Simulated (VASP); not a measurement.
# HgS (zinc blende): computed properties

Level of theory: r2SCAN meta-GGA, VASP's PBE PAW potentials (set 64) (plane waves; VASP 6.6.1).

For HgS, the space group is F-43m (216). The cell comes out as a = b = c = 5.9359 Å, α = β = γ = 90.00°, the volume per atom comes out as 26.14 Å^3/atom and the band gap (over mesh and band path) is none (metal, semimetal or under 0.01 eV). The band gap with spin-orbit coupling is 0.09 eV and the density is 7.39 g/cm³.

HgS has the cubic space group F-43m (No. 216), the zinc blende structure, Pearson symbol cF8. Conventional cell: a = 5.936 Å, b = 5.936 Å, c = 5.936 Å, α = 90.00°, β = 90.00°, γ = 90.00°. Hg on 4a is coordinated by 4 S at 2.570 Å (tetrahedral). S on 4d is surrounded by 4 Hg at 2.570 Å (tetrahedral). (Neighbours: up to the widest gap in distance over summed covalent radii, below 1.35, at either atom; cation-cation and far metal-metal contacts left out.)
(The calculation used a cell of 2 atoms; values per cell refer to that cell.)

Measured: a 5.841 Å at 295 K (computed value off by +1.6 %), as given by Cardona et al., (2009), arXiv:0908.2634. The calculation is for a static lattice, while the measured a holds thermal and zero-point effects, which are part of the difference. Unless said otherwise, spin-orbit coupling is left out, though it shifts the bands of the heavy elements here.

The compound is HgS in the zinc blende structure, metacinnabar; cinnabar is the stable form. It was relaxed first. Symmetry was kept, so distortions that lower it aren't found.
